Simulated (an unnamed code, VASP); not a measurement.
# BaCoS3 in two plane-wave programs

Aim: how closely do two programs agree when they are given the same cell, functional and k mesh? The cell is taken from a series of runs on this material, whose earlier steps may have relaxed, scaled, displaced or heated it; both programs get it as it stands.

Method: plane waves, with VASP 6.6.1 beside it; RPBE, in the unnamed code.

The structure was built from a prototype and need not be the compound's stable phase.

## Step 1: Starting point

It takes space group Pm-3m (No. 221, cubic). Conventional cell: a = 4.739 Å, b = 4.739 Å, c = 4.739 Å, α = 90.00°, β = 90.00°, γ = 90.00°. Nearest to Ba lie 12 S at 3.35 Å. Nearest to Co lie 6 S at 2.37 Å. S has 2 Co at 2.37 Å and 4 Ba at 3.35 Å nearest. As first built, before any earlier steps moved the atoms or strained the cell (in the runner's words): all O replaced by S and Sr replaced by Ba in the Pm-3m structure of SrCoO3. Farther neighbours and most contacts between anions are not listed.

Coordinates:

```cif
data_structure
_symmetry_space_group_name_H-M 'Pm-3m'
_symmetry_Int_Tables_number 221
_cell_length_a 4.7385
_cell_length_b 4.7385
_cell_length_c 4.7385
_cell_angle_alpha 90.000
_cell_angle_beta 90.000
_cell_angle_gamma 90.000
_cell_volume 106.40
loop_
_atom_site_label
_atom_site_type_symbol
_atom_site_symmetry_multiplicity
_atom_site_Wyckoff_symbol
_atom_site_fract_x
_atom_site_fract_y
_atom_site_fract_z
_atom_site_occupancy
Ba1 Ba 1 a 0.00000 0.00000 0.00000 1
Co1 Co 1 b 0.50000 0.50000 0.50000 1
S1 S 3 c 0.50000 0.00000 0.50000 1
```

## Step 2: unnamed code: relaxation of cell and atoms, RPBE

The unnamed code runs on its default PAW (the set named soft_2) files.

The relaxed volume is the usual yardstick between codes: in a stiff, nearly cubic crystal its relative difference is about their pressure difference at one cell divided by the bulk modulus.

File input.yaml:

```yaml
crystal:
  lattice:
    - [4.7385404, 0.0, 0.0]
    - [0.0, 4.7385404, 0.0]
    - [0.0, 0.0, 4.7385404]
  atoms:
    - { symbol: Ba, position: [0.0, 0.0, 0.0] }
    - { symbol: Co, position: [0.5, 0.5, 0.5], spin: 2.0 }
    - { symbol: S, position: [0.5, 0.0, 0.5] }
    - { symbol: S, position: [0.0, 0.5, 0.5] }
    - { symbol: S, position: [0.5, 0.5, 0.0] }
magnetization:
  spin_polarized: true
kpoints:
  mp_grid: { grid: [5, 5, 5] }
scf:
  occupations: { method: fermi_dirac, width: 0.05 }
hamiltonian:
  xc: rpbe
output:
  forces: true
  stress: true
relax:
  f_tol: 0.02
  max_steps: 50
  cell: {}
```

Run with:

```bash
dft run input.yaml --threads 1 --pin off --max-ram 4096MiB --backend cpu --events-out ev --progress --plain --runs-dir out
```

Numbers of over 12 decimals in the logs are rounded to 6 here.

Log:

```text
Engine: dft, aarch64-unknown-linux-gnu
Pseudopotentials: kind: paw
Pseudopotential: Ba, paw, valence charge 10, recommended cutoff 420 eV (normal), Ba.paw
Pseudopotential: Co, paw, valence charge 17, recommended cutoff 420 eV (normal), Co.paw
Pseudopotential: S, paw, valence charge 6, recommended cutoff 420 eV (normal), S.paw
Functional definition: RPBE
  parameter kappa = 0.804
  parameter beta = 0.066725
  exchange = rpbe_x(kappa = kappa, mu = beta*pi^2/3)
  correlation = pbe_c(beta = beta)
Crystal: 5 atoms, lattice volume = 106.398 Å³
Basis set: ecut = 420 eV, 2103 PW (Γ), exchange–correlation on 64×64×64 points (8 copies of the dense FFT grid, shifted against one another)
Bands: 29, of which v1, the nominal top of the filled ones, is band 23 counted from 1 (22 counted from 0)
Symmetry: 48 space group operations
Space group: Pm-3m (ITA 221), of the structure as read, at distance tolerance 4.7e-5 Å
Magnetic group: BNS 221.92 (UNI 1594), of the structure as read, at distance tolerance 4.7e-5 Å
k-points: 10 of 125
Non-local potential: Ba, projectors of the file, l = 0: 3, l = 1: 2, l = 2: 2, l = 3: 2
Non-local potential: Co, projectors of the file, l = 0: 3, l = 1: 2, l = 2: 3, l = 3: 1
Non-local potential: S, projectors of the file, l = 0: 2, l = 1: 2, l = 2: 2
PAW form: soft (Blöchl's): semilocal exchange-correlation on the pseudo side does not see the compensation charge
PAW frozen core: Ba, regenerated for the run's functional, and the local potential with it (the file was generated under x = pbe(κ = 0.804, μ = 0.219515), c = pbe(β = 0.066725))
PAW frozen core: Co, regenerated for the run's functional, and the local potential with it (the file was generated under x = pbe(κ = 0.804, μ = 0.219515), c = pbe(β = 0.066725))
PAW frozen core: S, regenerated for the run's functional, and the local potential with it (the file was generated under x = pbe(κ = 0.804, μ = 0.219515), c = pbe(β = 0.066725))
PAW one-centre angular grid: Ba, 194 points (default); XC on 64 Gauss nodes
PAW one-centre angular grid: Co, 590 points (default); XC on 64 Gauss nodes
PAW one-centre angular grid: S, 110 points (default); XC on 64 Gauss nodes
Initial density: superposition of atomic densities (chi_scale 0.1, normalization cell, long waves kept (reshape's long-wave potential 0.00 eV rms))
Starting moments: Σ|m| = 2 μB on 1 of 5 sites
Initial wavefunctions: pseudopotential atomic-orbital guess
Functional: x = rpbe, c = pbe(β = 0.066725)
SCF iter   1: F=—  HF=-13811.760556 eV  |F-HF|=—  |Δ(HF+E_count)|=         —  Δρ=4.43e-2 (↑2.61e-2 ↓4.43e-2)  dr2=6.97e0  dr2_m=1.63e-1  M=2.216 μB ∫|m|=2.407 μB  β_m=0.30  ethr=3.10e-3  ⟨swp⟩=10.2  Hψ=3367  notcnv=0
Mixer restart at iter 1: flushing history
preconditioner: auto → Kerker (q_TF=auto, 2.364 Å⁻¹)  [metal: Δε(μ)=0.019 eV  Ē_g=8.829 eV  σ=0.050 eV  W_gap=0.09  n_scr=26 (ndim 8)  ℏωp=21.3 eV  f_vac=0.000  D(μ)=5.61/eV (n_scr^D=56)]
spin=Collinear: Kerker preconditioning applied to the charge; magnetization (m = ρ↑ − ρ↓) channel mixes plain (no charge-response kernel on spin).
SCF iter   2: F=—  HF=-13810.486321 eV  |F-HF|=—  |Δ(HF+E_count)|=    1.27e0  Δρ=1.69e-2 (↑1.69e-2 ↓1.26e-2)  dr2=2.05e0  dr2_m=5.72e-2  M=2.171 μB ∫|m|=2.355 μB  β_m=0.35  ethr=3.10e-3  ⟨swp⟩=3.0  Hψ=1138  notcnv=0  defer=8
SCF iter   3: F=—  HF=-13810.306702 eV  |F-HF|=—  |Δ(HF+E_count)|=   1.80e-1  Δρ=1.01e-2 (↑1.01e-2 ↓8.33e-3)  dr2=9.93e-1  dr2_m=1.09e-2  M=2.178 μB ∫|m|=2.358 μB  β_m=0.53  ethr=3.10e-3  ⟨swp⟩=3.2  Hψ=877  notcnv=0  defer=8
SCF iter   4: F=—  HF=-13810.306256 eV  |F-HF|=—  |Δ(HF+E_count)|=   4.46e-4  Δρ=1.68e-2 (↑3.39e-3 ↓1.68e-2)  dr2=3.74e-1  dr2_m=5.85e-2  M=2.253 μB ∫|m|=2.380 μB  β_m=0.42  ethr=2.21e-3  ⟨swp⟩=4.3  Hψ=1172  notcnv=0  defer=8
SCF iter   5: F=—  HF=-13810.406424 eV  |F-HF|=—  |Δ(HF+E_count)|=   1.00e-1  Δρ=8.91e-3 (↑8.91e-3 ↓4.30e-3)  dr2=5.23e-2  dr2_m=3.71e-2  M=2.236 μB ∫|m|=2.369 μB  β_m=0.71  ethr=8.31e-4  ⟨swp⟩=2.7  Hψ=1119  notcnv=0  defer=8
SCF iter   6: F=—  HF=-13810.438292 eV  |F-HF|=—  |Δ(HF+E_count)|=         —  Δρ=9.92e-3 (↑9.92e-3 ↓3.06e-3)  dr2=3.36e-2  dr2_m=4.04e-2  M=2.172 μB ∫|m|=2.269 μB  β_m=0.71  ethr=1.16e-4  ⟨swp⟩=3.2  Hψ=1264  notcnv=0  defer=8
Mixer restart at iter 6: flushing history
SCF iter   7: F=—  HF=-13810.441013 eV  |F-HF|=—  |Δ(HF+E_count)|=   2.72e-3  Δρ=8.06e-3 (↑1.16e-3 ↓8.06e-3)  dr2=3.93e-2  dr2_m=1.62e-2  M=2.164 μB ∫|m|=2.246 μB  β_m=0.76  ethr=7.46e-5  ⟨swp⟩=2.8  Hψ=1255  notcnv=0  defer=8
SCF iter   8: F=—  HF=-13810.442320 eV  |F-HF|=—  |Δ(HF+E_count)|=   1.31e-3  Δρ=5.56e-3 (↑5.56e-3 ↓3.99e-3)  dr2=5.58e-2  dr2_m=7.25e-4  M=2.171 μB ∫|m|=2.253 μB  β_m=0.63  ethr=7.46e-5  ⟨swp⟩=2.9  Hψ=1305  notcnv=0  defer=7
[...]
SCF iter  14: F=—  HF=-13810.435516 eV  |F-HF|=—  |Δ(HF+E_count)|=   5.08e-8  Δρ=1.67e-6 (↑1.49e-6 ↓1.67e-6)  dr2=3.17e-9  dr2_m=1.92e-9  M=2.167 μB ∫|m|=2.240 μB  β_m=0.99  ethr=9.25e-10  ⟨swp⟩=2.1  Hψ=822  notcnv=0  defer=7
SCF iter  15: F=-13810.435516 eV  HF=-13810.435516 eV  |F-HF|=1.02e-8  |Δ(HF+E_count)|=   3.39e-9  Δρ=2.72e-6 (↑8.24e-7 ↓2.72e-6)  dr2=1.18e-8  dr2_m=9.12e-10  M=2.167 μB ∫|m|=2.240 μB  ethr=7.05e-12  ⟨swp⟩=2.7  Hψ=1770  notcnv=0
SCF 1 converged in 15 iterations: F = -13810.435516 eV  dr2 = 1.18e-8
  greatest PAW one-centre occupation: 1.001 electrons in one spin orbital (limit 2), on the Co atom at site 1 (counted from 0), in its partial waves of l = 1
relax step   1: F+E_penalty+E_count = -13810.43551640 eV  Δ(F+E_penalty+E_count) = +0.000e0 eV  max|allowed force component| = 1.269e-28 eV/Å  Δτ_max = 0.0000 Å  P = -0.074 GPa  Ω = 106.398 Å³  (15 SCF iters, dr2 threshold 1.00e-7 eV, accepted)
[...]
relax step   2: F+E_penalty+E_count = -13810.43555614 eV  Δ(F+E_penalty+E_count) = -3.974e-5 eV  max|allowed force component| = 4.365e-29 eV/Å  Δτ_max = 0.0000 Å  P = -0.021 GPa  Ω = 106.305 Å³  energy of the carried Pulay correction = +1.199e-5 eV  (8 SCF iters, dr2 threshold 1.38e-8 eV, accepted)
[...]
relax step   3: F+E_penalty+E_count = -13810.43555615 eV  Δ(F+E_penalty+E_count) = -5.803e-9 eV  max|allowed force component| = 3.355e-29 eV/Å  Δτ_max = 0.0000 Å  P = -0.021 GPa  Ω = 106.305 Å³  stress off target by 2.12e-2 GPa  SCF on the basis re-selected at this cell (its energy is not comparable with the rows above)  (6 SCF iters)
basis re-selected at this cell: Δ(F+E_penalty+E_count) = -5.803e-9 eV, ΔP = -0.000 GPa vs the last step (what re-selecting the basis moved, of the pressure what is left beyond the Pulay correction that the steps carried, after the strain that the cell walked since its last selection, with what the two solves' SCF thresholds leave and, on support functions, any second-order correction that the steps lacked; it is no m [...]
SCF converged after 6 iterations
Magnetization: 2.1672 μB (23.5836 up, 21.4164 down)
Absolute magnetization: 2.2389 μB (∫|ρ↑−ρ↓|, with the PAW one-centre terms)
Spin contamination: 0.0277 ħ² per cell (⟨S²⟩ above its minimum at these occupations)
Per-site moments (μB) at R_I (Å): [(0.018562, 1.381740), (1.283700, 0.977038), (0.187995, 0.977038), (0.187995, 0.977038), (0.187995, 0.977038)]
Free energy (F): -13810.435556 eV
Harris-Foulkes:  -13810.435556 eV  (|F-HF|=3.64e-12)
Internal energy: -13810.380447 eV  (E = F + TS)
E sigma→0 (E₀):  -13810.408002 eV
Entropy (-TS):   -0.055109 eV (-11.022 meV/atom)
Fermi energy:    8.480236 eV
--- Per-component energies (eV) ---
  E_band       = -410.697209
  E_kinetic    = 936.087498
  E_local      = -5200.713802  (includes V_loc(G=0)·N_el)
  E_nonlocal   = 598.010138
  E_hartree    = 2196.933852
  E_xc         = -617.761082
  E_vxc        = -600.387201  (∫ρ·V_xc dr)
  E_paw        = -8565.918731  (= ΣΔE_a)
  E_vpaw       = -537.561669  (= ΣTr[D̂ρ^β])
  E_aug_tail   = 0.000060  (compensation charges beyond the density's cutoff)
  E_ewald      = -3156.812408
  E_core_change = -0.205972  (= ΣΔE_core)
  E_smearing   = -0.055109  (= −TS)
  E_closure    = 0.000000  (closes the sum)
  Σ components = -13810.435556   (vs F -13810.435556, Δ=0.00e0)
--- Forces (eV/Å), atoms counted from 1 ---
  atom   1  Ba    -0.00000000    -0.00000000     0.00000000
  atom   2  Co     0.00000000     0.00000000     0.00000000
  atom   3  S     -0.00000000     0.00000000     0.00000000
  atom   4  S      0.00000000     0.00000000    -0.00000000
  atom   5  S     -0.00000000    -0.00000000     0.00000000
  max |Σ_I F_I| component: 4.26e-29 eV/Å
--- Stress (GPa, compression-positive) ---
       -0.021211       0.000000      -0.000000
        0.000000      -0.021211       0.000000
       -0.000000       0.000000      -0.021211
  P = ⅓ Tr σ = -0.0212 GPa (-0.212 kbar)
--- Relaxed structure (2 steps of the walk, 2 accepted, 1 SCFs on fresh bases) ---
  F+E_penalty+E_count = -13810.43555615 eV   max|allowed force component| = 3.355e-29 eV/Å   (the final SCF, on the basis selected at the relaxed cell)
  cell:  # Å, volume = 106.3047 Å³
    - [4.737154, 0, 0]
    - [0, 4.737154, 0]
    - [0, 0, 4.737154]
  atoms:
    - { symbol: Ba, position: [0, 0, 0] }
    - { symbol: Co, position: [0.5, 0.5, 0.5] }
    - { symbol: S, position: [0.5, 0, 0.5] }
    - { symbol: S, position: [0, 0.5, 0.5] }
    - { symbol: S, position: [0.5, 0.5, 0] }
```

It took 18 s on 1 thread of Arm Neoverse V1, shared host; peak memory 0.4 GiB.

In the SCF lines HF is the Harris–Foulkes energy and dr2 the Hartree energy of the density residual, in eV; the loop may stop once dr2 is under the threshold and the program's other checks hold. Hψ counts applications of the Hamiltonian.

[end of part 1 of 2]

[Lines on the potential files, build, host, timing and source positions are cut from VASP's logs without a mark.]

[Logs are printed without paths, hosts, clocks, repeated set-up lines and the standing remarks that a program may print on its own settings, such as how far it seeks lower states.]

[Hosts, paths, dates, database ids (printed as entryN), source tags and the programs' standing remarks are cut or masked in the printed files.]

[VASP runs that did not converge can be left out without a line of their own.]
